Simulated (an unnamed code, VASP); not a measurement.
**Cross-check of TiFe between VASP and the unnamed code**

Aim: how closely do two programs agree when they are given the same cell, functional and k mesh? The cell is taken from a series of VASP runs on this material, whose earlier steps may have relaxed, scaled or displaced it; both programs get it as it stands.

Calculated with the unnamed code; plane waves, with VASP 6.6.1 beside it; relaxation of cell and atoms at PBEsol.

### 1. The starting structure

It takes space group Pm-3m (No. 221, cubic). Conventional cell: a = 2.912 Å, b = 2.912 Å, c = 2.912 Å, α = 90.00°, β = 90.00°, γ = 90.00°. Nearest to Fe lie 8 Ti at 2.52 Å. Nearest to Ti lie 8 Fe at 2.52 Å. Farther neighbours are not listed.

### 2. VASP: relaxation of cell and atoms, PBEsol

The relaxed volume is the usual yardstick between codes: its relative difference is about their pressure difference at one cell divided by the bulk modulus.

Lines of VASP's logs that name or quote its potential files are left out.

Contents of INCAR:

```
SYSTEM = TiFe
PREC = Accurate
ENCUT = 450
EDIFF = 1E-06
NELM = 100
ISMEAR = 1
SIGMA = 0.1
LREAL = .FALSE.
ALGO = Normal
GGA = PS
ISPIN = 2
MAGMOM = 3 1
LMAXMIX = 4
LORBIT = 11
LWAVE = .FALSE.
LCHARG = .FALSE.
KPAR = 2
IBRION = 2
NSW = 50
ISIF = 3
EDIFFG = -0.01
```

Contents of POSCAR:

```
TiFe
1.0
    2.9120113584      0.0000000000      0.0000000000
    0.0000000000      2.9120113584      0.0000000000
    0.0000000000      0.0000000000      2.9120113584
Fe Ti
1 1
Direct
    0.0000000000      0.0000000000      0.0000000000
    0.5000000000      0.5000000000      0.5000000000
```

Contents of KPOINTS:

```
Automatic mesh
0
Gamma
10 10 10
0 0 0
```

PAW data sets: Fe and Ti_sv (PBE family, release 64).

On the command line:

```sh
> mpirun -np 2 vasp_std
```

Numbers of over 12 decimals in the logs are rounded to 6 here.

The program printed:

```text
[banner, memory and clock lines left out]
running    2 mpi-ranks, on    1 nodes
 distrk:  each k-point on    1 cores,    2 groups
 distr:  one band on    1 cores,    1 groups

 POSCAR found type information on POSCAR FeTi
 POSCAR found :  2 types and       2 ions
|                                                                             |
|               ----> ADVICE to this user running VASP <----                  |
|                                                                             |
|     You enforced a specific xc type in the INCAR file but a different       |
|     [... a line on the potential file left out ...]
|     I HOPE YOU KNOW WHAT YOU ARE DOING!                                     |
|                                                                             |

 LDA part: xc-table for (Slater+PW92), standard interpolation
 POSCAR, INCAR and KPOINTS ok, starting setup
 FFT: planning ... GRIDC
 FFT: planning ... GRID_SOFT
 FFT: planning ... GRID
 WAVECAR not read
 entering main loop
       N       E                     dE             d eps       ncg     rms          rms(c)
DAV:   1     0.145696210668E+03    0.14570E+03   -0.96128E+03  3664   0.147E+03
DAV:   2    -0.713969998743E+01   -0.15284E+03   -0.14799E+03  3856   0.352E+02
DAV:   3    -0.190628723608E+02   -0.11923E+02   -0.11754E+02  5824   0.918E+01
DAV:   4    -0.195330236836E+02   -0.47015E+00   -0.46958E+00  4168   0.143E+01
DAV:   5    -0.195480517842E+02   -0.15028E-01   -0.15028E-01  4968   0.259E+00    0.205E+01
DAV:   6    -0.209627155175E+02   -0.14147E+01   -0.25079E+01  3696   0.670E+01    0.172E+01
DAV:   7    -0.192097140661E+02    0.17530E+01   -0.25460E+01  4720   0.543E+01    0.131E+01
DAV:   8    -0.182365796036E+02    0.97313E+00   -0.46811E+00  4856   0.230E+01    0.329E+00
DAV:   9    -0.182089187853E+02    0.27661E-01   -0.14057E-01  4440   0.384E+00    0.206E+00
DAV:  10    -0.182153414859E+02   -0.64227E-02   -0.14227E-01  4776   0.364E+00    0.104E+00
DAV:  11    -0.182116462765E+02    0.36952E-02   -0.15616E-02  4440   0.149E+00    0.288E-01
DAV:  12    -0.182118901842E+02   -0.24391E-03   -0.24491E-03  4528   0.577E-01    0.115E-01
DAV:  13    -0.182118319131E+02    0.58271E-04   -0.18059E-04  4944   0.156E-01    0.618E-02
DAV:  14    -0.182118132117E+02    0.18701E-04   -0.18792E-05  5016   0.412E-02    0.335E-02
DAV:  15    -0.182118081873E+02    0.50244E-05   -0.28567E-05  4664   0.539E-02    0.166E-02
DAV:  16    -0.182118086262E+02   -0.43897E-06   -0.32291E-06  2728   0.178E-02
   1 F= -.18211809E+02 E0= -.18211637E+02  d E =-.182118E+02  mag=     0.0025
 curvature:   0.00 expect dE= 0.000E+00 dE for cont linesearch  0.000E+00
 trial: gam= 0.00000 g(F)=  0.000E+00 g(S)=  0.363E-04 ort = 0.000E+00 (trialstep = 0.100E+01)
 search vector abs. value=  0.363E-04
 bond charge predicted
       N       E                     dE             d eps       ncg     rms          rms(c)
DAV:   1    -0.182124330097E+02   -0.62482E-03   -0.15024E-02  3648   0.177E+00    0.236E-01
DAV:   2    -0.182126623092E+02   -0.22930E-03   -0.72803E-03  4096   0.109E+00    0.360E-01
DAV:   3    -0.182119070872E+02    0.75522E-03   -0.55174E-03  5088   0.837E-01    0.133E-01
DAV:   4    -0.182117849115E+02    0.12218E-03   -0.38898E-04  4992   0.204E-01    0.242E-02
DAV:   5    -0.182117935034E+02   -0.85919E-05   -0.26480E-05  5336   0.303E-02    0.204E-02
DAV:   6    -0.182118007335E+02   -0.72301E-05   -0.15266E-05  5760   0.225E-02    0.127E-02
DAV:   7    -0.182118030949E+02   -0.23614E-05   -0.60038E-06  4184   0.193E-02    0.275E-03
DAV:   8    -0.182118031903E+02   -0.95379E-07   -0.73454E-07  2408   0.684E-03
   2 F= -.18211803E+02 E0= -.18211629E+02  d E =0.543595E-05  mag=     0.0007
 trial-energy change:    0.000005  1 .order    0.000003   -0.000036    0.000043
 step:   0.4584(harm=  0.4584)  dis= 0.00000  next Energy=   -18.211817 (dE=-0.833E-05)
 bond charge predicted
       N       E                     dE             d eps       ncg     rms          rms(c)
DAV:   1    -0.182120050360E+02   -0.20194E-03   -0.43993E-03  3648   0.956E-01    0.127E-01
DAV:   2    -0.182120553994E+02   -0.50363E-04   -0.20642E-03  4104   0.583E-01    0.187E-01
DAV:   3    -0.182118536699E+02    0.20173E-03   -0.15888E-03  5104   0.449E-01    0.752E-02
DAV:   4    -0.182118142329E+02    0.39437E-04   -0.12360E-04  4960   0.115E-01    0.123E-02
DAV:   5    -0.182118163338E+02   -0.21008E-05   -0.74590E-06  4832   0.168E-02    0.111E-02
DAV:   6    -0.182118179361E+02   -0.16023E-05   -0.43144E-06  4768   0.110E-02    0.648E-03
DAV:   7    -0.182118182928E+02   -0.35669E-06   -0.15562E-06  3192   0.970E-03
   3 F= -.18211818E+02 E0= -.18211644E+02  d E =-.966653E-05  mag=     0.0002
 curvature:  -0.23 expect dE=-0.998E-06 dE for cont linesearch -0.998E-06
 trial: gam= 0.00000 g(F)=  0.122E-63 g(S)=  0.435E-05 ort =-0.126E-04 (trialstep = 0.892E+00)
 search vector abs. value=  0.435E-05
 reached required accuracy - stopping structural energy minimisation
```

From OUTCAR (step 2):

```text
ion  position               nearest neighbor table
   1  0.000  0.000  0.000-   2 2.52   2 2.52   2 2.52   2 2.52   2 2.52   2 2.52   2 2.52   2 2.52

  LATTYP: Found a simple cubic cell.
 ALAT       =     2.9120113584

 Subroutine GETGRP returns: Found 48 space group operations
 (whereof 48 operations were pure point group operations)

The static configuration has the point symmetry O_h .

 Found     56 irreducible k-points:

   k-points           NKPTS =     56   k-points in BZ     NKDIM =     56   number of bands    NBANDS=     16

   dimension x,y,z NGX =    20 NGY =   20 NGZ =   20
   dimension x,y,z NGXF=    40 NGYF=   40 NGZF=   40

   ENCUT  =  450.0 eV  33.07 Ry    5.75 a.u.   5.04  5.04  5.04*2*pi/ulx,y,z

   NELECT =      20.0000    total number of electrons

 k-points in reciprocal lattice and weights: Automatic mesh
   0.00000000  0.00000000  0.00000000       0.001
   0.10000000  0.00000000  0.00000000       0.006
   0.20000000  0.00000000  0.00000000       0.006
   0.30000000  0.00000000  0.00000000       0.006
   0.40000000  0.00000000  0.00000000       0.006
   0.50000000  0.00000000  0.00000000       0.003
   0.10000000  0.10000000  0.00000000       0.012
   0.20000000  0.10000000  0.00000000       0.024
   0.30000000  0.10000000  0.00000000       0.024
[...]
0.50000000  0.50000000  0.40000000       0.006
   0.50000000  0.50000000  0.50000000       0.001

 average (electrostatic) potential at core
       1 -40.2222       2 -71.6738

 E-fermi :   8.8428

 spin component 1
 k-point     1 :       0.0000    0.0000    0.0000
  band No.  band energies     occupation
    ...
      6       4.8270      1.00000
      7       4.8270      1.00000
      8       7.7788      1.00000
      9       7.7788      1.00000
     10       7.7788      1.00000
     11      10.1438     -0.00000
     12      10.1438     -0.00000
     13      12.2112      0.00000
     14      12.2112      0.00000
     15      12.2112      0.00000
    ...

 k-point     2 :       0.1000    0.0000    0.0000
  band No.  band energies     occupation
    ...
      6       4.9302      1.00000
      7       4.9422      1.00000
      8       7.7633      1.00000
      9       7.7633      1.00000
     10       7.8264      1.00000
     11      10.0112     -0.00000
     12      10.1936     -0.00000
     13      11.8983      0.00000
     14      11.8983      0.00000
     15      12.1499      0.00000
    ...

 k-point     3 :       0.2000    0.0000    0.0000
  band No.  band energies     occupation
    ...
      6       5.2303      1.00000
      7       5.2333      1.00000
      8       7.7306      1.00000
      9       7.7306      1.00000
     10       7.9578      1.00000
     11       9.6318     -0.00000
     12      10.2988     -0.00000
     13      11.2019      0.00000
     14      11.2019      0.00000
     15      11.9827      0.00000
    ...

 k-point     4 :       0.3000    0.0000    0.0000
  band No.  band energies     occupation
    ...
      6       5.5355      1.00000
      7       5.6946      1.00000
      8       7.7096      1.00000
      9       7.7096      1.00000
     10       8.1367      1.00000
     11       9.0656     -0.00359
     12      10.2947     -0.00000
     13      10.4802     -0.00000
     14      10.4802     -0.00000
     15      11.7593      0.00000
    ...

 k-point     5 :       0.4000    0.0000    0.0000
  band No.  band energies     occupation
    ...
      7       6.2358      1.00000
      8       7.7152      1.00000
      9       7.7152      1.00000
     10       8.2990      1.00000
     11       8.4387      1.00000
     12       9.9532     -0.00000
     13       9.9532     -0.00000
     14       9.9934     -0.00000
     15      11.5609      0.00000
     16      13.5732      0.00000

 k-point     6 :       0.5000    0.0000    0.0000
  band No.  band energies     occupation
    ...
      7       6.5522      1.00000
      8       7.7251      1.00000
      9       7.7251      1.00000
     10       8.0889      1.00000
     11       8.3664      1.00000
     12       9.7508     -0.00000
     13       9.7577     -0.00000
     14       9.7577     -0.00000
     15      11.4797      0.00000
     16      13.3553      0.00000

  Total        0.0077568      0.0077568      0.0077568     -0.0000000     -0.0000000      0.0000000
  in kB        0.5036572      0.5036572      0.5036572     -0.0000000     -0.0000000      0.0000000
  external PRESSURE =       0.5036572 kB  Pullay stress =       0.0000000 kB

  energy-cutoff  :      450.00
  volume of cell :       24.67
      direct lattice vectors                 reciprocal lattice vectors
     2.911289707 -0.000000000  0.000000000     0.343490377  0.000000000 -0.000000000
    -0.000000000  2.911289707  0.000000000     0.000000000  0.343490377 -0.000000000
     0.000000000  0.000000000  2.911289707    -0.000000000 -0.000000000  0.343490377

 POSITION                                       TOTAL-FORCE (eV/Angst)
 -----------------------------------------------------------------------------------
      0.00000      0.00000      0.00000         0.000000      0.000000      0.000000
      1.45564      1.45564      1.45564        -0.000000      0.000000      0.000000
 -----------------------------------------------------------------------------------
    total drift:                               -0.000000      0.000000      0.000000

  FREE ENERGIE OF THE ION-ELECTRON SYSTEM (eV)
  ---------------------------------------------------
  free  energy   TOTEN  =       -18.2118182928 eV

  energy  without entropy=      -18.2112954561  energy(sigma->0) =      -18.21164401

 reached required accuracy - stopping structural energy minimisation

 total charge
# of ion       s       p       d       tot
------------------------------------------
    1        0.531   0.515   6.419   7.466
    2        2.276   6.218   1.947  10.441
--------------------------------------------------
tot          2.807   6.733   8.366  17.907

 magnetization (x)
# of ion       s       p       d       tot
------------------------------------------
    1       -0.000  -0.000   0.001   0.001
    2       -0.000  -0.000  -0.000  -0.000
--------------------------------------------------
tot         -0.000  -0.000   0.000   0.000

[... 6 further parts left out ...]
```

The moments of VASP's start collapse, so its state is non-magnetic.

(Continued in part 2 of 2.)

[Lines on the potential files, build, host, timing and source positions are cut from VASP's logs without a mark.]

[Logs are printed without paths, hosts, clocks, repeated set-up lines and the standing remarks that a program may print on its own settings, such as how far it seeks lower states.]

[Hosts, paths, dates, database ids (printed as entryN), source tags and the programs' standing remarks are cut or masked in the printed files.]
